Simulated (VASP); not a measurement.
# Gap, carriers and strain in H

Aim: the gap of H, the masses at its band edges and their response to strain. The start is a computed cell from the Materials Project.

Main program and level: VASP 6.6.1; PBEsol; plane waves and PAW (H), in the first sound run; inputs show where later runs differ.

## Step 1: Set-up

Symmetry: I4/mmm, No. 139, tetragonal system. Conventional cell: a = 3.383 Å, b = 3.383 Å, c = 4.117 Å, α = 90.00°, β = 90.00°, γ = 90.00°. Nearest to H lie 1 H at 0.74 Å.

Structure file:

```xyz
2
Lattice="-1.6915 1.6915 2.0585 1.6915 -1.6915 2.0585 1.6915 1.6915 -2.0585" Properties=species:S:1:pos:R:3 pbc="T T T"
H     0.0000    0.0000    3.7459
H     0.0000    0.0000    0.3711
```

## Step 2: Relaxation of the atoms

The cell is kept as given; the atoms are relaxed first, so that no residual force shifts the band edges.

INCAR reads:

```
SYSTEM = H
PREC = Accurate
ENCUT = 400
EDIFF = 1E-06
NELM = 100
ISMEAR = 0
SIGMA = 0.02
LREAL = .FALSE.
ALGO = Normal
GGA = PS
NBANDS = 7
LORBIT = 11
LWAVE = .FALSE.
LCHARG = .FALSE.
KPAR = 4
IBRION = 2
NSW = 40
ISIF = 2
EDIFFG = -0.005
```

POSCAR reads:

```
H
1.0
   -1.6915340000      1.6915340000      2.0584740000
    1.6915340000     -1.6915340000      2.0584740000
    1.6915340000      1.6915340000     -2.0584740000
H
2
Direct
    0.9098620000      0.9098620000      0.0000000000
    0.0901380000      0.0901380000      0.0000000000
```

KPOINTS reads:

```
Automatic mesh
0
Gamma
12 12 12
0 0 0
```

PAW data sets: H (PBE family, release 64).

Command:

```
$ mpirun -np 4 vasp_std
```

The program printed:

```text
[banner, memory and clock lines left out]
running    4 mpi-ranks, on    1 nodes
 distrk:  each k-point on    1 cores,    4 groups
 distr:  one band on    1 cores,    1 groups

 POSCAR found type information on POSCAR H
 POSCAR found :  1 types and       2 ions
|                                                                             |
|               ----> ADVICE to this user running VASP <----                  |
|                                                                             |
|     You enforced a specific xc type in the INCAR file but a different       |
|     [... a line on the potential file left out ...]
|     I HOPE YOU KNOW WHAT YOU ARE DOING!                                     |
|                                                                             |

 LDA part: xc-table for (Slater+PW92), standard interpolation
 POSCAR, INCAR and KPOINTS ok, starting setup
 FFT: planning ... GRIDC
 FFT: planning ... GRID_SOFT
 FFT: planning ... GRID
 WAVECAR not read
 entering main loop
       N       E                     dE             d eps       ncg     rms          rms(c)
DAV:   1    -0.671373827546E+01   -0.67137E+01   -0.35367E+02  2303   0.140E+02
DAV:   2    -0.702960946741E+01   -0.31587E+00   -0.31587E+00  3073   0.110E+01
DAV:   3    -0.702999104958E+01   -0.38158E-03   -0.38158E-03  2478   0.369E-01
DAV:   4    -0.702999156630E+01   -0.51672E-06   -0.51672E-06  3367   0.137E-02
DAV:   5    -0.702999156670E+01   -0.39952E-09   -0.39956E-09  2527   0.231E-04    0.430E+00
DAV:   6    -0.666658085262E+01    0.36341E+00   -0.20318E-01  2387   0.156E+00    0.234E+00
DAV:   7    -0.650652521760E+01    0.16006E+00   -0.37838E-01  2394   0.228E+00    0.253E-01
DAV:   8    -0.651122671180E+01   -0.47015E-02   -0.67424E-03  2534   0.316E-01    0.115E-01
DAV:   9    -0.651091293098E+01    0.31378E-03   -0.83605E-04  2884   0.122E-01    0.138E-02
DAV:  10    -0.651092595076E+01   -0.13020E-04   -0.12898E-05  2597   0.210E-02    0.297E-03
DAV:  11    -0.651092885277E+01   -0.29020E-05   -0.31634E-06  2660   0.892E-03    0.285E-04
DAV:  12    -0.651092898005E+01   -0.12728E-06   -0.44501E-08  2646   0.129E-03
   1 F= -.65109290E+01 E0= -.65109290E+01  d E =-.651093E+01
 curvature:   0.00 expect dE= 0.000E+00 dE for cont linesearch  0.000E+00
 trial: gam= 0.00000 g(F)=  0.379E-01 g(S)=  0.000E+00 ort = 0.000E+00 (trialstep = 0.100E+01)
 search vector abs. value=  0.379E-01
 bond charge predicted
       N       E                     dE             d eps       ncg     rms          rms(c)
DAV:   1    -0.649441443499E+01    0.16514E-01   -0.10422E+00  2303   0.545E+00    0.465E-01
DAV:   2    -0.649144666102E+01    0.29678E-02   -0.53181E-03  2457   0.371E-01    0.267E-01
DAV:   3    -0.649014115846E+01    0.13055E-02   -0.39946E-03  2401   0.214E-01    0.182E-02
DAV:   4    -0.649014541730E+01   -0.42588E-05   -0.51371E-05  2492   0.402E-02    0.103E-02
DAV:   5    -0.649015308666E+01   -0.76694E-05   -0.69578E-06  2751   0.138E-02    0.144E-03
DAV:   6    -0.649015286213E+01    0.22453E-06   -0.48702E-08  1813   0.129E-03
   2 F= -.64901529E+01 E0= -.64901529E+01  d E =0.207761E-01
 trial-energy change:    0.020776  1 .order    0.017208   -0.037866    0.072283
 step:   0.3027(harm=  0.3438)  dis= 0.00915  next Energy=    -6.516562 (dE=-0.563E-02)
 bond charge predicted
       N       E                     dE             d eps       ncg     rms          rms(c)
DAV:   1    -0.651843694305E+01   -0.28284E-01   -0.49365E-01  2303   0.369E+00    0.315E-01
DAV:   2    -0.651717324428E+01    0.12637E-02   -0.34534E-03  2436   0.318E-01    0.186E-01
DAV:   3    -0.651652791162E+01    0.64533E-03   -0.20948E-03  2422   0.156E-01    0.178E-02
DAV:   4    -0.651652595931E+01    0.19523E-05   -0.34181E-05  2464   0.292E-02    0.692E-03
DAV:   5    -0.651652882939E+01   -0.28701E-05   -0.36224E-06  2723   0.101E-02    0.983E-04
DAV:   6    -0.651652897929E+01   -0.14990E-06   -0.19866E-08  1512   0.845E-04
   3 F= -.65165290E+01 E0= -.65165290E+01  d E =-.560000E-02
 curvature:  -0.17 expect dE=-0.648E-07 dE for cont linesearch -0.648E-07
 trial: gam= 0.00000 g(F)=  0.379E-06 g(S)=  0.000E+00 ort =-0.120E-03 (trialstep = 0.861E+00)
 search vector abs. value=  0.379E-06
 reached required accuracy - stopping structural energy minimisation
```

The job ended after 3.6 s (4 MPI ranks of Intel Xeon 6975P-C (Granite Rapids), shared host; peak memory 0.49 GiB).

The logs omit lines about the potential files and the build; timing stands in the text.

Parts of OUTCAR (step 2):

```text
ion  position               nearest neighbor table
   1  0.910  0.910  0.000-   2 0.74
   2  0.090  0.090  0.000-   1 0.74

  LATTYP: Found a body centered tetragonal cell.
 ALAT       =     3.3830680000
 C/A-ratio  =     1.2169273571

 Subroutine GETGRP returns: Found 16 space group operations
 (whereof 16 operations were pure point group operations)

The static configuration has the point symmetry D_4h.

 Found    163 irreducible k-points:

   k-points           NKPTS =    163   k-points in BZ     NKDIM =    163   number of bands    NBANDS=      7

   dimension x,y,z NGX =    24 NGY =   24 NGZ =   24
   dimension x,y,z NGXF=    48 NGYF=   48 NGZF=   48

   ENCUT  =  400.0 eV  29.40 Ry    5.42 a.u.   5.15  5.15  5.15*2*pi/ulx,y,z

   NELECT =       2.0000    total number of electrons

 k-points in reciprocal lattice and weights: Automatic mesh
   0.00000000  0.00000000  0.00000000       0.001
   0.08333333  0.00000000 -0.00000000       0.005
   0.16666667  0.00000000  0.00000000       0.005
   0.25000000  0.00000000  0.00000000       0.005
   0.33333333 -0.00000000  0.00000000       0.005
   0.41666667  0.00000000 -0.00000000       0.005
   0.50000000  0.00000000  0.00000000       0.002
   0.08333333  0.08333333 -0.00000000       0.005
   0.16666667  0.08333333  0.00000000       0.009
[...]
-0.41666667 -0.41666667  0.41666667       0.001
   0.50000000  0.50000000  0.50000000       0.001

 average (electrostatic) potential at core
       1 -39.5651       2 -39.5651

 E-fermi :  -7.7180

 k-point     1 :       0.0000    0.0000    0.0000
  band No.  band energies     occupation
      1     -10.3565      2.00000
      2       5.5875      0.00000
      3       8.8170      0.00000
      4      15.3691      0.00000
      5      15.3691      0.00000
      6      17.3820      0.00000
    ...

 k-point     2 :       0.0833    0.0000   -0.0000
  band No.  band energies     occupation
      1     -10.2683      2.00000
      2       5.1514      0.00000
      3       9.0131      0.00000
      4      14.4606      0.00000
      5      14.7602      0.00000
      6      17.4498      0.00000
    ...

 k-point     3 :       0.1667    0.0000    0.0000
  band No.  band energies     occupation
      1     -10.0170      2.00000
      2       4.1403      0.00000
      3       9.3308      0.00000
      4      12.8130      0.00000
      5      13.8469      0.00000
      6      17.6722      0.00000
    ...

  Total       -0.0973092     -0.0973092     -0.1199598      0.0000000     -0.0000000      0.0000000
  in kB       -6.6175568     -6.6175568     -8.1579224      0.0000000     -0.0000000      0.0000000
  external PRESSURE =      -7.1310120 kB  Pullay stress =       0.0000000 kB

  energy-cutoff  :      400.00
  volume of cell :       23.56
      direct lattice vectors                 reciprocal lattice vectors
    -1.691534000  1.691534000  2.058474000     0.000000000  0.295589684  0.242898380
     1.691534000 -1.691534000  2.058474000     0.295589684  0.000000000  0.242898380
     1.691534000  1.691534000 -2.058474000     0.295589684  0.295589684  0.000000000

 POSITION                                       TOTAL-FORCE (eV/Angst)
 -----------------------------------------------------------------------------------
      0.00000      0.00000      3.73670         0.000000      0.000000      0.001981
      0.00000      0.00000      0.38024        -0.000000     -0.000000     -0.001981
 -----------------------------------------------------------------------------------
    total drift:                               -0.000000     -0.000000      0.000000

  FREE ENERGIE OF THE ION-ELECTRON SYSTEM (eV)
  ---------------------------------------------------
  free  energy   TOTEN  =        -6.5165289793 eV

  energy  without entropy=       -6.5165289793  energy(sigma->0) =       -6.51652898

 reached required accuracy - stopping structural energy minimisation

 total charge
# of ion       s       p       d       tot
------------------------------------------
    1        0.597   0.025   0.000   0.622
    2        0.597   0.025   0.000   0.622
--------------------------------------------------
tot          1.193   0.051   0.000   1.244

[... 3 further parts left out ...]
```

CONTCAR:

```
H
   1.00000000000000
    -1.6915340000000001    1.6915340000000001    2.0584739999999999
     1.6915340000000001   -1.6915340000000001    2.0584739999999999
     1.6915340000000001    1.6915340000000001   -2.0584739999999999
  H
     2
Direct
     0.9076395688081543    0.9076395688081543    0.0000000000000000
     0.0923604311918457    0.0923604311918457    0.0000000000000000
```

The gap is read on the k-mesh alone, so it is an upper bound where the band edges lie off the mesh. The PAW data sets were made with PBE, which is usual practice but a small mismatch for other functionals. The run keeps the 16 symmetry operations of its start, so it cannot find a distortion of lower symmetry.

The steps of the relaxation:

```
step  energy less that of the first step (eV)  largest force (eV/Å)
   1                                   0.0000                0.6265
   2                                   0.0208                1.1959
   3                                  -0.0056                0.0020
```

The relaxed structure:

```
H
1.0
    -1.69153    1.69153    2.05847
     1.69153   -1.69153    2.05847
     1.69153    1.69153   -2.05847
H
2
Direct
  0.90764 0.90764 0.00000
  0.09236 0.09236 0.00000
```

Numbers from this step:

```yaml
scf_cycles: 24
electrons: 2
bands: 7
irreducible_k_points: 163
symmetry_operations: 16
free_energy_toten: -6.517 eV
fermi_energy: -7.718 eV
pressure: -0.7131 GPa
metallic: no
valence_top_at_k: 0.5, 0.5, 0.5
conduction_bottom_at_k: 0.5, 0, 0
least_direct_gap_at_k: 0.5, 0, 0
gap_on_the_k_mesh: 8.537 eV
least_direct_gap_on_the_k_mesh: 9.387 eV
```

The relaxation ends 2.8 meV an atom lower, with a largest force of 0.0020 eV/Å.

## Step 3: Bands on a dense mesh

A dense even mesh and a path are solved together, since either alone can miss a band edge.

INCAR: that of step 2 with these lines changed.

```diff
@@ -10,3 +10,3 @@
 GGA = PS
-NBANDS = 7
+NBANDS = 13
 LORBIT = 11
@@ -15,5 +15,2 @@
 KPAR = 4
-IBRION = 2
-NSW = 40
 ISIF = 2
-EDIFFG = -0.005
```

POSCAR reads:

```
H
1.0
   -1.6915340000      1.6915340000      2.0584740000
    1.6915340000     -1.6915340000      2.0584740000
    1.6915340000      1.6915340000     -2.0584740000
H
2
Direct
    0.9076395688      0.9076395688      0.0000000000
    0.0923604312      0.0923604312      0.0000000000
```

KPOINTS reads:

```
Automatic mesh
0
Gamma
16 16 16
0 0 0
```

KPOINTS_OPT reads:

```
Line mode
24
Line-mode
Reciprocal
  0.00000000   0.00000000   0.00000000 GAMMA
  0.00000000   0.00000000   0.50000000 X

  0.00000000   0.00000000   0.50000000 X
 -0.33762974   0.33762974   0.50000000 Y

 -0.33762974   0.33762974   0.50000000 Y
 -0.41881487   0.41881487   0.41881487 S

 -0.41881487   0.41881487   0.41881487 S
  0.00000000   0.00000000   0.00000000 GAMMA

  0.00000000   0.00000000   0.00000000 GAMMA
  0.50000000   0.50000000  -0.50000000 Z

  0.50000000   0.50000000  -0.50000000 Z
  0.41881487   0.58118513  -0.41881487 S1

  0.41881487   0.58118513  -0.41881487 S1
  0.00000000   0.50000000   0.00000000 N

  0.00000000   0.50000000   0.00000000 N
  0.25000000   0.25000000   0.25000000 P

  0.25000000   0.25000000   0.25000000 P
  0.50000000   0.50000000  -0.33762974 Y1

  0.50000000   0.50000000  -0.33762974 Y1
  0.50000000   0.50000000  -0.50000000 Z

  0.00000000   0.00000000   0.50000000 X
  0.25000000   0.25000000   0.25000000 P
```

Command:

```
$ mpirun -np 4 vasp_std
```

The program printed:

```text
[banner, memory and clock lines left out]
running    4 mpi-ranks, on    1 nodes
 distrk:  each k-point on    1 cores,    4 groups
 distr:  one band on    1 cores,    1 groups

 POSCAR found type information on POSCAR H
 POSCAR found :  1 types and       2 ions
 [... a notice as in an earlier step ...]

 LDA part: xc-table for (Slater+PW92), standard interpolation
 POSCAR, INCAR and KPOINTS ok, starting setup
 FFT: planning ... GRIDC
 FFT: planning ... GRID_SOFT
 FFT: planning ... GRID
 WAVECAR not read
 entering main loop
       N       E                     dE             d eps       ncg     rms          rms(c)
DAV:   1    -0.575212443465E+01   -0.57521E+01   -0.36469E+02  9138   0.790E+01
DAV:   2    -0.699093503721E+01   -0.12388E+01   -0.12316E+01 11703   0.159E+01
DAV:   3    -0.700032485002E+01   -0.93898E-02   -0.93869E-02 11132   0.951E-01
DAV:   4    -0.700033187872E+01   -0.70287E-05   -0.70287E-05 10224   0.319E-02
DAV:   5    -0.700033188730E+01   -0.85786E-08   -0.85785E-08 11147   0.107E-03    0.414E+00
DAV:   6    -0.666200689571E+01    0.33832E+00   -0.16851E-01  9824   0.804E-01    0.226E+00
DAV:   7    -0.651237279782E+01    0.14963E+00   -0.30845E-01 10089   0.117E+00    0.236E-01
DAV:   8    -0.651670391247E+01   -0.43311E-02   -0.55337E-03 10149   0.154E-01    0.970E-02
DAV:   9    -0.651650774414E+01    0.19617E-03   -0.52663E-04 11267   0.595E-02    0.120E-02
DAV:  10    -0.651652070196E+01   -0.12958E-04   -0.12529E-05 10289   0.126E-02    0.323E-03
DAV:  11    -0.651652314518E+01   -0.24432E-05   -0.24306E-06 10849   0.437E-03    0.445E-04
DAV:  12    -0.651652328087E+01   -0.13569E-06   -0.45107E-08 10589   0.758E-04
   1 F= -.65165233E+01 E0= -.65165233E+01  d E =-.186141E-48
 Start KPOINTS_OPT (optional k-point list driver)
k-point batch [1-264\264]
       N       E                     dE             ncg
DAV:   1    -0.389243957051E+04   -0.22361E+05     6925
DAV:   2    -0.422407979922E+04   -0.33164E+03     8910
DAV:   3    -0.422653183535E+04   -0.24520E+01     8567
DAV:   4    -0.422653324896E+04   -0.14136E-02     7997
DAV:   5    -0.422653325038E+04   -0.14189E-05     8326
DAV:   6    -0.422653325038E+04   -0.60281E-08     6724
```

Run time: 7.6 s. Hardware: 4 MPI ranks; peak memory 0.78 GiB.

Parts of OUTCAR (step 3):

```text
The static configuration has the point symmetry D_4h.

 Found    349 irreducible k-points:

   k-points           NKPTS =    349   k-points in BZ     NKDIM =    349   number of bands    NBANDS=     13

   NELECT =       2.0000    total number of electrons

 E-fermi :  -7.6629

 k-point     1 :       0.0000    0.0000    0.0000
  band No.  band energies     occupation
      1     -10.3564      2.00000
      2       5.5877      0.00000
      3       8.8170      0.00000
      4      15.3691      0.00000
      5      15.3691      0.00000
      6      17.3820      0.00000
    ...

 k-point     2 :       0.0625    0.0000    0.0000
  band No.  band energies     occupation
      1     -10.3065      2.00000
      2       5.3331      0.00000
      3       8.9359      0.00000
      4      14.8270      0.00000
      5      14.9825      0.00000
      6      17.3819      0.00000
    ...

  Total       -0.0973681     -0.0973681     -0.1201359      0.0000000      0.0000000      0.0000000
  in kB       -6.6215591     -6.6215591     -8.1698949      0.0000000      0.0000000      0.0000000
  external PRESSURE =      -7.1376710 kB  Pullay stress =       0.0000000 kB

 POSITION                                       TOTAL-FORCE (eV/Angst)
 -----------------------------------------------------------------------------------
      0.00000      0.00000      3.73670         0.000000      0.000000      0.001927
      0.00000      0.00000      0.38024        -0.000000     -0.000000     -0.001927
 -----------------------------------------------------------------------------------
    total drift:                                0.000000      0.000000     -0.000000

  FREE ENERGIE OF THE ION-ELECTRON SYSTEM (eV)
  ---------------------------------------------------
  free  energy   TOTEN  =        -6.5165232809 eV

  energy  without entropy=       -6.5165232809  energy(sigma->0) =       -6.51652328

[... 6 parts as in an earlier step ...]

[... 7 further parts left out ...]
```

This step gave:

* SCF cycles: 12
* bands: 13
* irreducible k-points: 349
* Fermi energy: -7.663 eV
* pressure: -0.7138 GPa
* least gap on mesh and path: 8.537 eV
* least direct gap on mesh and path: 9.387 eV

Electronic bands along the path, in eV, zero at the valence-band top; v1 is the highest filled band, c1 the lowest empty one:

```csv
point,v1,c1,c2,c3
Γ,-2.49,13.45,16.68,23.23
0.48 of the way,-1.73,11.88,14.95,19.94
X,-0.63,10.33,13.66,15.94
0.52 of the way,-0.45,11.13,12.01,14.24
Y,-0.15,10.35,13.23,13.80
0.52 of the way,-0.10,10.12,13.30,14.82
S,-0.08,10.05,13.24,16.14
0.48 of the way,-1.30,11.42,13.17,19.67
Γ,-2.49,13.45,16.68,23.23
0.52 of the way,-1.24,9.92,17.77,17.77
Z,0.00,9.75,15.17,15.81
0.52 of the way,-0.02,9.83,14.32,15.90
S1,-0.08,10.05,13.24,16.14
0.48 of the way,-0.52,9.34,13.82,17.59
N,-0.85,8.54,16.67,18.41
0.48 of the way,-0.70,9.23,14.11,15.66
P,-0.50,10.93,12.53,12.53
0.48 of the way,-0.51,10.41,11.60,17.29
Y1,-0.15,10.35,13.23,13.80
0.48 of the way,-0.04,9.91,14.31,14.64
Z,0.00,9.75,15.17,15.81
jump to X,-0.63,10.33,13.66,15.94
0.48 of the way,-0.57,10.83,11.93,15.41
P,-0.50,10.93,12.53,12.53
```

The electronic bands as a text plot (rows in eV, shown from -2.5 to 12.5 only; labels by their first letter):

```
   12.2 |  +      +    +    +                       +   +     + +
   11.6 |   ++     +    ++++     +                   +++       +
   11.0 |     +   + +   ++        +                ++         +++
   10.3 |      +++   +++           +     +           ++++++  +
    9.7 |                           +++++ ++      +        ++
    9.1 |                                   +   ++
    8.5 |                                    +++
    7.8 |
    7.2 |
    6.6 |
    6.0 |
    5.3 |
    4.7 |
    4.1 |
    3.5 |
    2.8 |
    2.2 |
    1.6 |
    0.9 |
    0.3 |
   -0.3 |        ********            ********     *********** ***
   -0.9 |     ***        **         *        *****           *
   -1.6 |   **             *      **
   -2.2 |***                ******
         Γ      X    YS        Γ       Z S    N    P      YZ|X  P
```

At this level the gap is 8.54 eV.

The path shows an indirect gap of 8.54 eV (valence top at Z, conduction bottom at N). The least direct gap is 9.39 eV.

[end of part 1 of 8]

[Lines on the potential files, build, host, timing and source positions are cut from VASP's logs without a mark.]

[Logs are printed without paths, hosts, clocks, repeated set-up lines and the standing remarks that a program may print on its own settings, such as how far it seeks lower states.]

[Hosts, paths, dates, database ids (printed as entryN), source tags and the programs' standing remarks are cut or masked in the printed files.]

[In band tables of VASP the shares of atoms and orbitals are scaled to a sum of 1 inside the atoms' spheres.]
